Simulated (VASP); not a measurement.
# A single sheet of MoS2: what the settings do to the work function, part 4 of 4

Wanted: the error that each setting leaves in the work function or ionisation potential of a single sheet of MoS2.

VASP 6.6.1, plane waves and PAW; the level of theory is named at each step.

So far, highest filled level below the vacuum (eV): step 2 (the base run, PBE) 5.92; step 11 (a lower cutoff, ENCUT 210, PBE) 5.89; step 12 (a lower cutoff, ENCUT 280, PBE) 5.92; step 13 (another smearing width, SIGMA 0.02, PBE) 5.92; step 15 (another level, functional LDA, disp none) 6.17.

## Step 16: Another level, functional PBEsol, disp none

This step: PBEsol, no spin polarisation; plane waves and PAW (S, Mo) (VASP 6.6.1).

File INCAR:

```
SYSTEM = MoS2
PREC = Normal
ENCUT = 350
EDIFF = 1E-06
NELM = 120
ISMEAR = 0
SIGMA = 0.05
LREAL = .FALSE.
ALGO = Normal
GGA = PS
NBANDS = 15
LASPH = .TRUE.
LORBIT = 11
LWAVE = .FALSE.
LCHARG = .FALSE.
KPAR = 4
IDIPOL = 3
LDIPOL = .TRUE.
DIPOL = 0.5 0.5 0.5
LVHAR = .TRUE.
LVACPOTAV = .TRUE.
```

File POSCAR:

```
MoS2
1.0
    3.1600000000      0.0000000000      0.0000000000
   -1.5800000000      2.7366402760      0.0000000000
    0.0000000000      0.0000000000     18.0811500000
S Mo
2 1
Direct
    0.0000000000      0.0000000000      0.5852033750
    0.0000000000      0.0000000000      0.4147966250
    0.6666666670      0.3333333330      0.4998299330
```

File KPOINTS:

```
Automatic mesh
0
Gamma
9 9 1
0 0 0
```

PAW data sets: S and Mo (PBE family, release 64).

Started as:

```bash
> mpirun -np 4 vasp_std
```

Log:

```text
[banner, memory and clock lines left out]
running    4 mpi-ranks, on    1 nodes
[...]
[... a notice as in an earlier step ...]

 LDA part: xc-table for (Slater+PW92), standard interpolation
 POSCAR, INCAR and KPOINTS ok, starting setup
[...]
entering main loop
       N       E                     dE             d eps       ncg     rms          rms(c)
DAV:   1     0.110996291149E+03    0.11100E+03   -0.54024E+03   360   0.671E+02
DAV:   2    -0.138853423934E+02   -0.12488E+03   -0.11688E+03   579   0.169E+02
DAV:   3    -0.246791319973E+02   -0.10794E+02   -0.10668E+02   472   0.598E+01
DAV:   4    -0.248922726106E+02   -0.21314E+00   -0.21293E+00   473   0.983E+00
[...]
DAV:  21    -0.233701280581E+02   -0.49610E-05   -0.18608E-07   320   0.172E-03    0.676E-04
DAV:  22    -0.233701295160E+02   -0.14580E-05   -0.71313E-08   383   0.928E-04    0.554E-04
DAV:  23    -0.233701297302E+02   -0.21413E-06   -0.11133E-08   334   0.429E-04
 [... a notice as in an earlier step ...]

   1 F= -.23370130E+02 E0= -.23370130E+02  d E =-.932264E-15
```

Elapsed: 6 s, on 4 MPI ranks of AMD EPYC 7R43, shared host; peak memory 0.47 GiB; 22 s of CPU time.

OUTCAR, selected parts (step 16):

```text
  Total       -0.3052659     -0.3052659      0.7937352      0.0000000      0.0000000     -0.0000000
  in kB       -3.1279377     -3.1279377      8.1330859      0.0000000      0.0000000     -0.0000000
  external PRESSURE =       0.6257368 kB  Pullay stress =       0.0000000 kB

 POSITION                                       TOTAL-FORCE (eV/Angst)
 -----------------------------------------------------------------------------------
      0.00000      0.00000     10.58115         0.000000     -0.000000      0.229029
      0.00000      0.00000      7.50000         0.000000      0.000000     -0.329632
      1.58000      0.91221      9.03750        -0.000000      0.000000      0.100603
 -----------------------------------------------------------------------------------
    total drift:                                0.000007     -0.000004      0.000023

  FREE ENERGIE OF THE ION-ELECTRON SYSTEM (eV)
  ---------------------------------------------------
  free  energy   TOTEN  =       -23.3701297302 eV

  energy  without entropy=      -23.3701297302  energy(sigma->0) =      -23.37012973

[... 2 parts as in an earlier step ...]

[... 1 further part left out ...]
[key lines of the parts left out:]
E-fermi :  -1.9201
```

The PAW data sets were made with PBE, which is usual practice but a small mismatch for other functionals.

Against the base run its depth below the vacuum changes by +0.04 eV.

## Step 17: Another level, functional RPBE, disp none

This step: RPBE, no spin polarisation; plane waves and PAW (S, Mo) (VASP 6.6.1).

INCAR, as its differences from that of step 16:

```diff
@@ -9,3 +9,3 @@
 ALGO = Normal
-GGA = PS
+GGA = RP
 NBANDS = 15
```

POSCAR is that of step 16.

KPOINTS is that of step 16.

Started as:

```bash
> mpirun -np 4 vasp_std
```

Log:

```text
[... set-up lines as in an earlier step ...]
 entering main loop
       N       E                     dE             d eps       ncg     rms          rms(c)
DAV:   1     0.113473605557E+03    0.11347E+03   -0.53958E+03   360   0.671E+02
DAV:   2    -0.107239951824E+02   -0.12420E+03   -0.11659E+03   580   0.168E+02
DAV:   3    -0.218052224479E+02   -0.11081E+02   -0.10940E+02   472   0.600E+01
DAV:   4    -0.220189397898E+02   -0.21372E+00   -0.21348E+00   487   0.985E+00
[...]
DAV:  20    -0.205463551661E+02   -0.25476E-04   -0.22743E-06   390   0.549E-03    0.268E-03
DAV:  21    -0.205463592578E+02   -0.40917E-05   -0.21804E-07   355   0.282E-03    0.111E-03
DAV:  22    -0.205463599981E+02   -0.74030E-06   -0.50652E-08   348   0.113E-03
 [... a notice as in an earlier step ...]

   1 F= -.20546360E+02 E0= -.20546360E+02  d E =-.285203E-11
```

Wall time 5.8 s (4 MPI ranks); peak memory 0.47 GiB.

From OUTCAR (step 17):

```text
  Total        2.1389192      2.1389192      2.3489463      0.0000000      0.0000000      0.0000000
  in kB       21.9166467     21.9166467     24.0687109      0.0000000      0.0000000      0.0000000
  external PRESSURE =      22.6340014 kB  Pullay stress =       0.0000000 kB

 POSITION                                       TOTAL-FORCE (eV/Angst)
 -----------------------------------------------------------------------------------
      0.00000      0.00000     10.58115         0.000000     -0.000000      0.735959
      0.00000      0.00000      7.50000        -0.000000      0.000000     -0.837835
      1.58000      0.91221      9.03750         0.000000      0.000000      0.101876
 -----------------------------------------------------------------------------------
    total drift:                                0.000007     -0.000004      0.000039

  FREE ENERGIE OF THE ION-ELECTRON SYSTEM (eV)
  ---------------------------------------------------
  free  energy   TOTEN  =       -20.5463599981 eV

  energy  without entropy=      -20.5463599981  energy(sigma->0) =      -20.54636000

[... 2 parts as in an earlier step ...]

[... 1 further part left out ...]
[key lines of the parts left out:]
E-fermi :  -1.8288
```

Against the base run its depth below the vacuum changes by -0.09 eV.

## Step 18: Another level, functional optB88-vdW, disp nonlocal

This step: optB88-vdW, no spin polarisation; plane waves and PAW (S, Mo) (VASP 6.6.1).

INCAR, as its differences from that of step 17:

```diff
@@ -9,5 +9,9 @@
 ALGO = Normal
-GGA = RP
+GGA = BO
+AGGAC = 0
+LUSE_VDW = .TRUE.
+PARAM1 = 0.1833333333
+PARAM2 = 0.22
+LASPH = .TRUE.
 NBANDS = 15
-LASPH = .TRUE.
 LORBIT = 11
```

POSCAR is that of step 17.

KPOINTS is that of step 17.

Started as:

```bash
> mpirun -np 4 vasp_std
```

Log:

```text
[banner, memory and clock lines left out]
running    4 mpi-ranks, on    1 nodes
[...]
|                                                                             |
|               ----> ADVICE to this user running VASP <----                  |
|                                                                             |
|     You have switched on vdW-DFT.                                           |
|     This routine was written and supplied by Jiri Klimes. We recommend      |
|     that you carefully read and cite the following publications:            |
|       J. Klimes, D.R. Bowler, A. Michelides                                 |
|          J. Phys.: Cond Matt. 22 022201 (2010)                              |
|       J. Klimes, D.R. Bowler, A. Michelides                                 |
|          Phys. Rev. B. 83, 195131 (2011)                                    |
|     and references therein.                                                 |
|                                                                             |

 [... a notice as in an earlier step ...]

 LDA part: xc-table for (Slater+PW92), standard interpolation
 POSCAR, INCAR and KPOINTS ok, starting setup
[...]
entering main loop
       N       E                     dE             d eps       ncg     rms          rms(c)
DAV:   1     0.117241993062E+03    0.11724E+03   -0.53540E+03   360   0.670E+02
DAV:   2    -0.566397387016E+01   -0.12291E+03   -0.11545E+03   558   0.166E+02
DAV:   3    -0.172326987552E+02   -0.11569E+02   -0.11421E+02   493   0.611E+01
DAV:   4    -0.174513079247E+02   -0.21861E+00   -0.21835E+00   430   0.100E+01
[...]
DAV:  18    -0.159174434200E+02    0.36174E-04   -0.95157E-06   360   0.291E-02    0.140E-02
DAV:  19    -0.159174137011E+02    0.29719E-04   -0.72010E-06   360   0.225E-02    0.577E-03
DAV:  20    -0.159174127613E+02    0.93978E-06   -0.45096E-06   360   0.167E-02
 [... a notice as in an earlier step ...]

   1 F= -.15917413E+02 E0= -.15917413E+02  d E =-.614749E-15
```

Elapsed: 28 s, on 4 MPI ranks; peak memory 1 GiB.

Parts of OUTCAR (step 18):

```text
  Total        1.7233592      1.7233592      2.4937749      0.0000000      0.0000000      0.0000000
  in kB       17.6585708     17.6585708     25.5527116      0.0000000      0.0000000      0.0000000
  external PRESSURE =      20.2899511 kB  Pullay stress =       0.0000000 kB

 POSITION                                       TOTAL-FORCE (eV/Angst)
 -----------------------------------------------------------------------------------
      0.00000      0.00000     10.58115         0.000000     -0.000000      0.773722
      0.00000      0.00000      7.50000        -0.000000      0.000000     -0.875748
      1.58000      0.91221      9.03750        -0.000000     -0.000000      0.102026
 -----------------------------------------------------------------------------------
    total drift:                               -0.000042      0.000041      0.000447

  FREE ENERGIE OF THE ION-ELECTRON SYSTEM (eV)
  ---------------------------------------------------
  free  energy   TOTEN  =       -15.9174127613 eV

  energy  without entropy=      -15.9174127613  energy(sigma->0) =      -15.91741276

[... 2 parts as in an earlier step ...]

[... 1 further part left out ...]
[key lines of the parts left out:]
E-fermi :  -2.0935
```

Against the base run its depth below the vacuum changes by +0.27 eV.

## Step 19: Another level, functional r2SCAN, disp none

This step: r2SCAN, no spin polarisation; plane waves and PAW (S, Mo) (VASP 6.6.1).

INCAR, as its differences from that of step 18:

```diff
@@ -9,7 +9,3 @@
 ALGO = Normal
-GGA = BO
-AGGAC = 0
-LUSE_VDW = .TRUE.
-PARAM1 = 0.1833333333
-PARAM2 = 0.22
+METAGGA = R2SCAN
 LASPH = .TRUE.
```

POSCAR is that of step 18.

KPOINTS is that of step 18.

Started as:

```bash
> mpirun -np 4 vasp_std
```

Log:

```text
[banner, memory and clock lines left out]
running    4 mpi-ranks, on    1 nodes
[...]
[... a notice as in an earlier step ...]

 LDA part: xc-table for (None), standard interpolation
 POSCAR, INCAR and KPOINTS ok, starting setup
[...]
entering main loop
       N       E                     dE             d eps       ncg     rms          rms(c)
DAV:   1     0.881298592156E+02    0.88130E+02   -0.54733E+03   360   0.676E+02
DAV:   2    -0.379828030970E+02   -0.12611E+03   -0.11842E+03   550   0.171E+02
DAV:   3    -0.491220762727E+02   -0.11139E+02   -0.10992E+02   486   0.611E+01
DAV:   4    -0.493341101863E+02   -0.21203E+00   -0.21160E+00   458   0.988E+00
[...]
DAV:  18    -0.449294102849E+02   -0.31688E-04   -0.24807E-06   458   0.140E-02    0.227E-03
DAV:  19    -0.449294436189E+02   -0.33334E-04   -0.28774E-06   437   0.138E-02    0.905E-04
DAV:  20    -0.449294446003E+02   -0.98141E-06   -0.43967E-07   391   0.692E-03
 [... a notice as in an earlier step ...]

   1 F= -.44929445E+02 E0= -.44929445E+02  d E =-.667320E-17
```

Run time: 17 s. Hardware: 4 MPI ranks; peak memory 0.49 GiB; 67 s of CPU time.

Parts of OUTCAR (step 19):

```text
  Total        1.2325005      1.2325005      1.4307794      0.0000000      0.0000000     -0.0000000
  in kB       12.6289384     12.6289384     14.6606231      0.0000000      0.0000000     -0.0000000
  external PRESSURE =      13.3061666 kB  Pullay stress =       0.0000000 kB

 POSITION                                       TOTAL-FORCE (eV/Angst)
 -----------------------------------------------------------------------------------
      0.00000      0.00000     10.58115         0.000000     -0.000000      0.428209
      0.00000      0.00000      7.50000        -0.000000      0.000000     -0.533208
      1.58000      0.91221      9.03750        -0.000000      0.000000      0.104999
 -----------------------------------------------------------------------------------
    total drift:                               -0.000009      0.000007     -0.000044

  FREE ENERGIE OF THE ION-ELECTRON SYSTEM (eV)
  ---------------------------------------------------
  free  energy   TOTEN  =       -44.9294446003 eV

  energy  without entropy=      -44.9294446003  energy(sigma->0) =      -44.92944460

[... 2 parts as in an earlier step ...]

[... 1 further part left out ...]
[key lines of the parts left out:]
E-fermi :  -2.0196
```

Against the base run its depth below the vacuum changes by +0.20 eV.

## Step 20: Comparing the runs

Times are for 4 MPI ranks of AMD EPYC 7R43, shared host. The series side by side:

```csv
no.,functional,highest filled level below the vacuum (eV),time,memory (GiB)
1,LDA,6.166,4.6 s,0.43
2,PBEsol,5.952,6 s,0.47
3,RPBE,5.823,5.8 s,0.47
4,optB88-vdW,6.188,28 s,1.0
5,r2SCAN,6.113,17 s,0.49
```

## Step 21: With spin orbit coupling

This step: PBE, spin-orbit coupling, no spin polarisation; plane waves and PAW (S, Mo) (VASP 6.6.1).

For heavy elements spin-orbit coupling shifts the highest filled levels.

INCAR, as its differences from that of step 19:

```diff
@@ -9,5 +9,10 @@
 ALGO = Normal
-METAGGA = R2SCAN
+GGA = PE
+LNONCOLLINEAR = .TRUE.
+MAGMOM = 0 0 0 0 0 0 0 0 0
+NBANDS = 30
+GGA_COMPAT = .FALSE.
 LASPH = .TRUE.
-NBANDS = 15
+LSORBIT = .TRUE.
+LMAXMIX = 4
 LORBIT = 11
```

POSCAR is that of step 19.

KPOINTS is that of step 19.

Started as:

```bash
> mpirun -np 4 vasp_ncl
```

Log:

```text
[... set-up lines as in an earlier step ...]
 entering main loop
       N       E                     dE             d eps       ncg     rms          rms(c)
DAV:   1     0.111186466676E+03    0.11119E+03   -0.53486E+03  1140   0.675E+02
DAV:   2    -0.102875841620E+02   -0.12147E+03   -0.11545E+03  1682   0.175E+02
DAV:   3    -0.229945567792E+02   -0.12707E+02   -0.12513E+02  1494   0.634E+01
DAV:   4    -0.233074334944E+02   -0.31288E+00   -0.31135E+00  1388   0.116E+01
[...]
DAV:  22    -0.217893959128E+02   -0.29214E-05   -0.76357E-08   968   0.116E-03    0.526E-04
DAV:  23    -0.217893984848E+02   -0.25720E-05   -0.11768E-07   990   0.130E-03    0.189E-04
DAV:  24    -0.217893990595E+02   -0.57462E-06   -0.25547E-08   856   0.647E-04
 [... a notice as in an earlier step ...]

   1 F= -.21789399E+02 E0= -.21789399E+02  d E =-.998115E-14  mag=    -0.0000    -0.0000     0.0000
```

Run time: 28 s. Hardware: 4 MPI ranks; peak memory 0.96 GiB; 1.8 min of CPU time.

OUTCAR, selected parts (step 21):

```text
  Total        1.3026008      1.3026008      1.8478757     -0.0000000      0.0000000     -0.0000000
  in kB       13.3472283     13.3472283     18.9344410     -0.0000000      0.0000000     -0.0000000
  external PRESSURE =      15.2096325 kB  Pullay stress =       0.0000000 kB

 POSITION                                       TOTAL-FORCE (eV/Angst)
 -----------------------------------------------------------------------------------
      0.00000      0.00000     10.58115        -0.000000      0.000000      0.572621
      0.00000      0.00000      7.50000         0.000000      0.000000     -0.673835
      1.58000      0.91221      9.03750         0.000000     -0.000000      0.101214
 -----------------------------------------------------------------------------------
    total drift:                                0.000006     -0.000004      0.000039

  FREE ENERGIE OF THE ION-ELECTRON SYSTEM (eV)
  ---------------------------------------------------
  free  energy   TOTEN  =       -21.7893990595 eV

  energy  without entropy=      -21.7893990595  energy(sigma->0) =      -21.78939906

 magnetization (x)
# of ion       s       p       d       tot
------------------------------------------
    1       -0.000  -0.000   0.000  -0.000
    2        0.000   0.000   0.000   0.000
    3        0.000  -0.000   0.000  -0.000
--------------------------------------------------
tot         -0.000  -0.000   0.000  -0.000

 magnetization (y)
# of ion       s       p       d       tot
------------------------------------------
    1        0.000   0.000   0.000   0.000
    2        0.000   0.000   0.000   0.000
    3        0.000   0.000   0.000   0.000
--------------------------------------------------
tot          0.000   0.000   0.000   0.000

 magnetization (z)
# of ion       s       p       d       tot
------------------------------------------
    1        0.000  -0.000   0.000  -0.000
    2        0.000   0.000   0.000   0.000
    3        0.000   0.000   0.000   0.000
--------------------------------------------------
tot          0.000  -0.000   0.000   0.000

[... 1 part as in an earlier step ...]

[... 2 further parts left out ...]
[key lines of the parts left out:]
E-fermi :  -1.8468
```

Numbers from this step:

| Quantity | Value |
| --- | --- |
| electronic cycles | 24 |
| free energy (TOTEN) | -21.79 eV |
| Fermi energy | -1.847 eV |
| dipole moment | 0, 0, -2.50e-4 e·Å |
| vacuum levels | 3.784, 3.789 eV |
| ionisation potentials of the upper and lower face | 5.877, 5.882 eV |
| electron affinities of the upper and lower face | 4.246, 4.251 eV |
| highest filled level below the vacuum | 5.877 eV |
| gap on the k-mesh | 1.631 eV |
| least direct gap on the k-mesh | 1.631 eV |

The spin moment in the PAW sphere vanishes on all atoms.

Against the base run its depth below the vacuum changes by -0.04 eV.

## Step 22: All levels side by side

Times are for 4 MPI ranks of AMD EPYC 7R43, shared host. The runs compared:

```csv
no.,run,electronic cycles,bands,irreducible k-points,free energy (TOTEN) (eV),pressure (GPa),time,memory (GiB)
1,base run,22,15,12,-21.77,1.521,6.4 s,0.47
2,series over the cutoff,22,15,12,-21.69,-0.3314,4.4 s,0.41
3,series over the cutoff,23,15,12,-21.75,1.313,6 s,0.43
4,series over the smearing,22,15,12,-21.77,1.521,6 s,0.47
5,series over the smearing,22,15,12,-21.77,1.521,6 s,0.47
6,with spin orbit coupling,24,30,19,-21.79,1.521,28 s,0.96
```

## Step 23: All runs together

This step: slab, study of settings, base PBE; plane waves and PAW (VASP 6.6.1).

Derived from the runs above.

This step gave:

```
highest filled level below the vacuum : 5.916 eV
```

Energies of other functionals are not comparable and are left out. All runs:

```csv
change from the base run,level below the vacuum (eV),shift (eV),energy change (meV/atom),core seconds
base,5.916,0,0,25.6
mesh 3 x 3,5.878,-0.037,-14.4,14.4
mesh 6 x 6,5.915,0,0.5,21.6
mesh 12 x 12,5.916,0,0,32
vacuum 5 A,-,-,11,12.8
vacuum 8 A,5.901,-0.015,-0.1,17.6
vacuum 24 A,5.917,0.001,0.1,35.2
cutoff 210 eV,5.892,-0.023,26.7,17.6
cutoff 280 eV,5.915,0,7,24
smearing 0.02 eV,5.916,0,0,24
smearing 0.4 eV,5.916,0,0,24
LDA,6.165,0.25,-,18.4
PBEsol,5.952,0.037,-,24
RPBE,5.823,-0.093,-,23.2
optB88-vdW,6.188,0.272,-,112
r2SCAN,6.113,0.197,-,69.6
spin-orbit coupling,5.877,-0.038,-,112
```

## Step 24: What came out

```
highest filled level below the vacuum : 5.92 eV
```

In words: The base run puts the highest filled level 5.92 eV below the vacuum at the upper face. Among the meshes tried the largest shift is -0.04 eV (mesh 3 x 3, at 0.56 times the cost). Among the vacuum widths the largest shift is -0.01 eV (vacuum 8 A, at 0.69 times the cost). Among the lower cutoffs the largest shift is -0.02 eV (cutoff 210 eV, at 0.69 times the cost). The smearing widths shift it by about 0.01 eV or less. With vacuum 5 A no flat vacuum forms, so no level is given there, and the line on vacuum widths holds for the others alone. The functionals span 0.36 eV, from RPBE to optB88-vdW. The program warns that it found no field-free region at its default tolerance, also in runs whose level could not be checked against a flat part of the potential; that adds doubt to those levels. The thickness of the slab was not varied, and the small cell can't reconstruct. Costs come from a shared host, and the base run also writes a finer density of states, so small ratios mean little. All runs hold the atoms as cut and share one family of PAW data sets, so relaxation and each functional's own lattice are left out.

[Lines on the potential files, build, host, timing and source positions are cut from VASP's logs without a mark.]

[Logs are printed without paths, hosts, clocks, repeated set-up lines and the standing remarks that a program may print on its own settings, such as how far it seeks lower states.]

[Hosts, paths, dates, database ids (printed as entryN), source tags and the programs' standing remarks are cut or masked in the printed files.]

[Runs that stopped without an error message from VASP are left out.]

[In band tables of VASP the shares of atoms and orbitals are scaled to a sum of 1 inside the atoms' spheres.]
